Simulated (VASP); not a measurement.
# AlRh (Pm-3m) in VASP: notebook

The runs below take AlRh through electric field gradients, with r2SCAN.

Program: VASP 6.6.1. These are calculated values, not measurements. Logs are shortened: lines on timing, memory, paths and dates and some standing lists are left out, and cuts for length are marked.

### 1 The undisturbed crystal

Symmetry: Pm-3m, No. 221, cubic system. Conventional cell: a = 2.977 Å, b = 2.977 Å, c = 2.977 Å, α = 90.00°, β = 90.00°, γ = 90.00°. Around Al (site symmetry m-3m) lie 8 Rh at 2.58 Å. Rh (site symmetry m-3m) has 8 Al at 2.58 Å as nearest neighbours.

The cell comes from a database or a generator and needn't be the stable form of this composition.

### 2 Electric field gradients, r2SCAN (volume scaled by 1.025, PAW files)

The input, POSCAR:

```
AlRh
1.0
    3.0019295567      0.0000000000      0.0000000000
    0.0000000000      3.0019295567      0.0000000000
    0.0000000000      0.0000000000      3.0019295567
Al Rh
1 1
Direct
    0.0000000000      0.0000000000      0.0000000000
    0.5000000000      0.5000000000      0.5000000000
```

The input, INCAR.step1:

```
PREC = Accurate
ENCUT = 520
ISMEAR = -1
SIGMA = 0.03
LREAL = False
LASPH = True
NELM = 100
NBANDS = 16
GGA = PE
ALGO = Normal
EDIFF = 1E-4
LWAVE = True
LCHARG = False
```

The input, INCAR.step2:

```
PREC = Accurate
ENCUT = 520
EDIFF = 1E-8
ISMEAR = -1
SIGMA = 0.03
LREAL = False
LASPH = True
NELM = 100
ALGO = Normal
ISIF = 2
LWAVE = False
LCHARG = False
METAGGA = R2SCAN
LMIXTAU = True
LEFG = True
NBANDS = 16
ISTART = 1
```

The input, KPOINTS:

```
regular mesh
0
Gamma
  11 11 11
```

Potentials or basis: VASP PAW PBE potentials, release 64 (Al, Rh_pv).

Launch:

```bash
$ cat potpaw_PBE.64/Al/POTCAR potpaw_PBE.64/Rh_pv/POTCAR > POTCAR
$ cp INCAR.step1 INCAR
$ mpirun -np 1 vasp_std > vasp.out
$ cp INCAR.step2 INCAR
$ mpirun -np 1 vasp_std > vasp.out
```

OUTCAR:

```text
PREC = Accurate
   ENCUT = 520
   EDIFF = 1E-8
   ISMEAR = -1
   LREAL = False
   LASPH = True
   NELM = 100
   ISIF = 2
   METAGGA = R2SCAN
   ISTART = 1

 ion  position               nearest neighbor table
   1  0.000  0.000  0.000-   2 2.60   2 2.60   2 2.60   2 2.60   2 2.60   2 2.60   2 2.60   2 2.60

   2  0.500  0.500  0.500-   1 2.60   1 2.60   1 2.60   1 2.60   1 2.60   1 2.60   1 2.60   1 2.60

  LATTYP: Found a simple cubic cell.
 ALAT       =     3.0019295567

  Lattice vectors:

 A1 = (   3.0019295567,   0.0000000000,   0.0000000000)
 A2 = (   0.0000000000,   3.0019295567,   0.0000000000)
 A3 = (   0.0000000000,   0.0000000000,   3.0019295567)

Analysis of symmetry for initial positions (statically):
=====================================================================
 Subroutine PRICEL returns:
 Original cell was already a primitive cell.

 Routine SETGRP: Setting up the symmetry group for a
 simple cubic supercell.

 Subroutine GETGRP returns: Found 48 space group operations
 (whereof 48 operations were pure point group operations)
 out of a pool of 48 trial point group operations.

The static configuration has the point symmetry O_h .

Analysis of symmetry for dynamics (positions and initial velocities):
=====================================================================
 Subroutine PRICEL returns:
 Original cell was already a primitive cell.

 Routine SETGRP: Setting up the symmetry group for a
 simple cubic supercell.

 Subroutine GETGRP returns: Found 48 space group operations
 (whereof 48 operations were pure point group operations)
 out of a pool of 48 trial point group operations.

The dynamic configuration has the point symmetry O_h .

 Subroutine INISYM returns: Found 48 space group operations
 (whereof 48 operations are pure point group operations),
 and found     1 'primitive' translations

----------------------------------------------------------------------------------------

                                     Primitive cell

  volume of cell :      27.0521

  direct lattice vectors                    reciprocal lattice vectors
     3.001929557  0.000000000  0.000000000     0.333119076  0.000000000  0.000000000
[... 117 lines left out ...]
 non-spin polarized calculation
  energy-cutoff  :      520.00
  volume of cell :       27.05
 maximum number of plane-waves:       740
 NGX is ok and might be reduce to    24
   NGX = 11   NGY = 11   NGZ = 11

 number of electron      17.9999994 magnetization

 Free energy of the ion-electron system (eV)
  ---------------------------------------------------
  ext. energy  EPLUGINS =         0.00000000
  ---------------------------------------------------
  free energy    TOTEN  =       -33.21110887 eV

  energy without entropy =      -33.20891297  energy(sigma->0) =      -33.21001092

 E-fermi :  11.3096     XC(G=0): -13.5482

 val. band max:       11.1945501192   @ k =   0.4545   0.3636   0.0000
 cond. band min:      11.3362966390   @ k =   0.4545   0.3636   0.0909
 fundamental gap:      0.1417465198
 Fermi energy:        11.3096337815

 k-point     1 :       0.0000    0.0000    0.0000
  band No.  band energies     occupation
      1     -36.9550      2.00000
      2     -36.9550      2.00000
      3     -36.9550      2.00000
      4      -0.0191      2.00000
      5       6.1998      2.00000
      6       6.1998      2.00000
[... 433 lines left out ...]
      3     -36.9581      2.00000
      4       1.6660      2.00000
      5       6.3630      2.00000
      6       6.6937      2.00000
[... 8 lines left out ...]
     15      25.6141      0.00000
     16      26.5645      0.00000

 [... further k-points ...]
[... 5 lines left out ...]
  --------------------------------------------------------------------------------------
  -------------------------------------------------------------------------------------
  Total       -0.8089447     -0.8089447     -0.8089447     -0.0000000     -0.0000000      0.0000000
  in kB      -47.9101942    -47.9101942    -47.9101942     -0.0000000     -0.0000000      0.0000000
  external PRESSURE =     -47.9101942 kB  Pullay stress =       0.0000000 kB

 VOLUME and BASIS-vectors are now :
 -----------------------------------------------------------------------------
  energy-cutoff  :      520.00
  volume of cell :       27.05
      direct lattice vectors                 reciprocal lattice vectors
     3.001929557  0.000000000  0.000000000     0.333119076  0.000000000  0.000000000
     0.000000000  3.001929557  0.000000000     0.000000000  0.333119076  0.000000000
     0.000000000  0.000000000  3.001929557     0.000000000  0.000000000  0.333119076

 POSITION                                       TOTAL-FORCE (eV/Angst)
 -----------------------------------------------------------------------------------
      0.00000      0.00000      0.00000         0.000000      0.000000      0.000000
      1.50096      1.50096      1.50096         0.000000      0.000000      0.000000
 -----------------------------------------------------------------------------------
    total drift:                                0.000000     -0.000000     -0.000000

  FREE ENERGIE OF THE ION-ELECTRON SYSTEM (eV)
  ---------------------------------------------------
  free  energy   TOTEN  =       -33.2111088666 eV

  energy  without entropy=      -33.2089129700  energy(sigma->0) =      -33.21001092

 Electric field gradients (V/A^2)
---------------------------------------------------------------------
 ion       V_xx      V_yy      V_zz      V_xy      V_xz      V_yz
---------------------------------------------------------------------
   1      -0.000     0.000    -0.000    -0.000    -0.000    -0.000
   2      -0.000     0.000     0.000    -0.000    -0.000    -0.000
---------------------------------------------------------------------

 Electric field gradients after diagonalization (V/A^2)
 (convention: |V_zz| > |V_xx| > |V_yy|)
----------------------------------------------------------------------
 ion       V_xx      V_yy      V_zz     asymmetry (V_yy - V_xx)/ V_zz
----------------------------------------------------------------------
   1       0.000    -0.000    -0.000       0.333
   2      -0.000     0.000     0.000       1.293
----------------------------------------------------------------------

           NMR quadrupolar parameters

 Cq : quadrupolar parameter    Cq=e*Q*V_zz/h
 eta: asymmetry parameters     (V_yy - V_xx)/ V_zz
 Q  : nuclear electric quadrupole moment in mb (millibarn)
----------------------------------------------------------------------
 ion       Cq(MHz)       eta       Q (mb)
----------------------------------------------------------------------
   1      -0.000       0.333       1.000
   2       0.000       1.293       1.000
----------------------------------------------------------------------
```

Wall time 87 s (1 thread of Intel Xeon Platinum 8488C (Sapphire Rapids), shared host); peak memory 0.15 GiB.

What came out:

- Free energy: -33.2111 eV
- Pressure: -4.8 GPa
- Band gap on the k mesh: none (metal or under the smearing width)

Electric field gradients, principal values (V/Å²):
| atom | Vxx | Vyy | Vzz |
| --- | --- | --- | --- |
| 1 Al | 0.000 | 0.000 | 0.000 |
| 2 Rh | 0.000 | 0.000 | 0.000 |

Caveat: the PAW data sets were made with another functional, which shifts forces and pressure a little.

### 3 Electric field gradients, r2SCAN (atom 2 (Rh) moved by [0.03, 0.0, 0.0] A, crystal datasets)

The input, POSCAR:

```
AlRh
1.0
    2.9773224700      0.0000000000      0.0000000000
    0.0000000000      2.9773224700      0.0000000000
    0.0000000000      0.0000000000      2.9773224700
Al Rh
1 1
Direct
    0.0000000000      0.0000000000      0.0000000000
    0.5100761675      0.5000000000      0.5000000000
```

The input, INCAR.step1:

```
PREC     = Accurate       # precision mode
ENCUT    = 520            # plane-wave cutoff, eV
ISMEAR   = -1             # smearing method
SIGMA    = 0.03           # smearing width, eV
LREAL    = False          # projectors in reciprocal space
LASPH    = True           # aspherical terms in the spheres
NELM     = 100            # most SCF steps
NBANDS   = 16             # bands
GGA      = PE             # functional
ALGO     = Normal         # electronic algorithm
EDIFF    = 1E-4           # SCF threshold, eV
LWAVE    = True           # write WAVECAR
LCHARG   = False          # write CHGCAR
```

The input, INCAR.step2:

```
PREC     = Accurate       # precision mode
ENCUT    = 520            # plane-wave cutoff, eV
EDIFF    = 1E-8           # SCF threshold, eV
ISMEAR   = -1             # smearing method
SIGMA    = 0.03           # smearing width, eV
LREAL    = False          # projectors in reciprocal space
LASPH    = True           # aspherical terms in the spheres
NELM     = 100            # most SCF steps
ALGO     = Normal         # electronic algorithm
ISIF     = 2              # what is computed and relaxed
LWAVE    = False          # write WAVECAR
LCHARG   = False          # write CHGCAR
METAGGA  = R2SCAN         # meta-GGA
LMIXTAU  = True         
LEFG     = True         
NBANDS   = 16             # bands
ISTART   = 1
```

The input, KPOINTS:

```
Automatic mesh
0
Gamma
  11 11 11
```

Potentials or basis: VASP PAW PBE potentials, release 64 (Al, Rh_pv).

Launch:

```bash
$ cat potpaw_PBE.64/Al/POTCAR potpaw_PBE.64/Rh_pv/POTCAR > POTCAR
$ cp INCAR.step1 INCAR
$ mpirun -np 1 vasp_std > vasp.out
$ cp INCAR.step2 INCAR
$ mpirun -np 1 vasp_std > vasp.out
```

OUTCAR:

```text
PREC = Accurate
   ENCUT = 520
   EDIFF = 1E-8
   ISMEAR = -1
   LREAL = False
   LASPH = True
   NELM = 100
   ISIF = 2
   METAGGA = R2SCAN
   ISTART = 1

 ion  position               nearest neighbor table
   1  0.000  0.000  0.000-   2 2.56   2 2.56   2 2.56   2 2.56   2 2.60   2 2.60   2 2.60   2 2.60

   2  0.510  0.500  0.500-   1 2.56   1 2.56   1 2.56   1 2.56   1 2.60   1 2.60   1 2.60   1 2.60

  LATTYP: Found a simple cubic cell.
 ALAT       =     2.9773224700

  Lattice vectors:

 A1 = (   2.9773224700,   0.0000000000,   0.0000000000)
 A2 = (   0.0000000000,   2.9773224700,   0.0000000000)
 A3 = (   0.0000000000,   0.0000000000,   2.9773224700)

Analysis of symmetry for initial positions (statically):
=====================================================================
 Subroutine PRICEL returns:
 Original cell was already a primitive cell.

 Routine SETGRP: Setting up the symmetry group for a
 simple cubic supercell.

 Subroutine GETGRP returns: Found  8 space group operations
 (whereof  8 operations were pure point group operations)
 out of a pool of 48 trial point group operations.

The static configuration has the point symmetry C_4v.

Analysis of symmetry for dynamics (positions and initial velocities):
=====================================================================
 Subroutine PRICEL returns:
 Original cell was already a primitive cell.

 Routine SETGRP: Setting up the symmetry group for a
 simple cubic supercell.

 Subroutine GETGRP returns: Found  8 space group operations
 (whereof  8 operations were pure point group operations)
 out of a pool of 48 trial point group operations.

The dynamic configuration has the point symmetry C_4v.
[... 152 lines left out ...]
 fundamental gap:      0.1445710881
 Fermi energy:        11.7049542760

 k-point     1 :       0.0000    0.0000    0.0000
  band No.  band energies     occupation
      1     -36.6383      2.00000
      2     -36.6383      2.00000
      3     -36.6377      2.00000
      4       0.1718      2.00000
      5       6.3984      2.00000
      6       6.3995      2.00000
[... 433 lines left out ...]
      3     -36.6229      2.00000
      4       3.8578      2.00000
      5       5.0455      2.00000
      6       7.2207      2.00000
[... 8 lines left out ...]
     15      24.0993      0.00000
     16      26.0657      0.00000

 [... further k-points ...]
[... 5 lines left out ...]
  --------------------------------------------------------------------------------------
  -------------------------------------------------------------------------------------
  Total        0.0492164      0.0562209      0.0562209      0.0000000      0.0000000     -0.0000000
  in kB        2.9877388      3.4129579      3.4129579      0.0000000      0.0000000     -0.0000000
  external PRESSURE =       3.2712182 kB  Pullay stress =       0.0000000 kB

 VOLUME and BASIS-vectors are now :
 -----------------------------------------------------------------------------
  energy-cutoff  :      520.00
  volume of cell :       26.39
      direct lattice vectors                 reciprocal lattice vectors
     2.977322470  0.000000000  0.000000000     0.335872251  0.000000000  0.000000000
     0.000000000  2.977322470  0.000000000     0.000000000  0.335872251  0.000000000
     0.000000000  0.000000000  2.977322470     0.000000000  0.000000000  0.335872251

 POSITION                                       TOTAL-FORCE (eV/Angst)
 -----------------------------------------------------------------------------------
      0.00000      0.00000      0.00000         0.201030      0.000000      0.000000
      1.51866      1.48866      1.48866        -0.201030      0.000000     -0.000000
 -----------------------------------------------------------------------------------
    total drift:                               -0.000012     -0.000000      0.000000

  FREE ENERGIE OF THE ION-ELECTRON SYSTEM (eV)
  ---------------------------------------------------
  free  energy   TOTEN  =       -33.2176091720 eV

  energy  without entropy=      -33.2153893029  energy(sigma->0) =      -33.21649924

 Electric field gradients (V/A^2)
---------------------------------------------------------------------
 ion       V_xx      V_yy      V_zz      V_xy      V_xz      V_yz
---------------------------------------------------------------------
   1       0.099    -0.049    -0.049    -0.000    -0.000    -0.000
   2      -0.045     0.022     0.022     0.000     0.000     0.000
---------------------------------------------------------------------

 Electric field gradients after diagonalization (V/A^2)
 (convention: |V_zz| > |V_xx| > |V_yy|)
----------------------------------------------------------------------
 ion       V_xx      V_yy      V_zz     asymmetry (V_yy - V_xx)/ V_zz
----------------------------------------------------------------------
   1      -0.049    -0.049     0.099       0.000
   2       0.022     0.022    -0.045       0.000
----------------------------------------------------------------------

           NMR quadrupolar parameters

 Cq : quadrupolar parameter    Cq=e*Q*V_zz/h
 eta: asymmetry parameters     (V_yy - V_xx)/ V_zz
 Q  : nuclear electric quadrupole moment in mb (millibarn)
----------------------------------------------------------------------
 ion       Cq(MHz)       eta       Q (mb)
----------------------------------------------------------------------
   1       0.000       0.000       1.000
   2      -0.000       0.000       1.000
----------------------------------------------------------------------
```

OUTCAR.step1:

```text
PREC = Accurate
   ENCUT = 520
   ISMEAR = -1
   LREAL = False
   LASPH = True
[... 679 lines left out ...]
      0.00000      0.00000      0.00000         0.199397      0.000000     -0.000000
      1.51866      1.48866      1.48866        -0.199397     -0.000000      0.000000
 -----------------------------------------------------------------------------------
    total drift:                               -0.000722     -0.000000      0.000000

  FREE ENERGIE OF THE ION-ELECTRON SYSTEM (eV)
  ---------------------------------------------------
  free  energy   TOTEN  =       -13.1451599202 eV

  energy  without entropy=      -13.1430331069  energy(sigma->0) =      -13.14409651
```

OSZICAR.step1:

```text
N       E                     dE             d eps       ncg     rms          rms(c)
DAV:   1     0.128635008088E+03    0.12864E+03   -0.10526E+04  4136   0.112E+03
DAV:   2    -0.115647837853E+02   -0.14020E+03   -0.13450E+03  4776   0.315E+02
DAV:   3    -0.136517442602E+02   -0.20870E+01   -0.20843E+01  4960   0.412E+01
DAV:   4    -0.136675503836E+02   -0.15806E-01   -0.15806E-01  4912   0.374E+00
DAV:   5    -0.136678362306E+02   -0.28585E-03   -0.28585E-03  5072   0.498E-01    0.101E+01
DAV:   6    -0.132626368721E+02    0.40520E+00   -0.20777E+00  4272   0.166E+01    0.257E+00
DAV:   7    -0.131621309842E+02    0.10051E+00   -0.23696E-01  4320   0.590E+00    0.213E+00
DAV:   8    -0.131454508828E+02    0.16680E-01   -0.16244E-02  4880   0.964E-01    0.245E-01
DAV:   9    -0.131451730785E+02    0.27780E-03   -0.55063E-04  5104   0.225E-01    0.113E-01
DAV:  10    -0.131451599202E+02    0.13158E-04   -0.35447E-05  2728   0.708E-02
   1 F= -.13145160E+02 E0= -.13144097E+02  d E =-.212681E-02
```

Wall time 1.8 min (1 thread of AMD EPYC 9R45 (Zen 5), shared host); peak memory 0.15 GiB.

Results:

- Free energy: -33.2176 eV
- Pressure: 0.3 GPa
- Largest force: 0.201 eV/Å
- Band gap on the k mesh: none (metal or under the smearing width)

Forces in eV/Å, atoms in the order of the input:
```
Al   0.201  0.000  0.000
Rh  -0.201  0.000  0.000
```

Electric field gradients, principal values (V/Å²):
```csv
atom,Vxx,Vyy,Vzz
1 Al,-0.049,-0.049,0.099
2 Rh,0.022,0.022,-0.045
```

Caveat: the PAW data sets were made with another functional, which shifts forces and pressure a little.
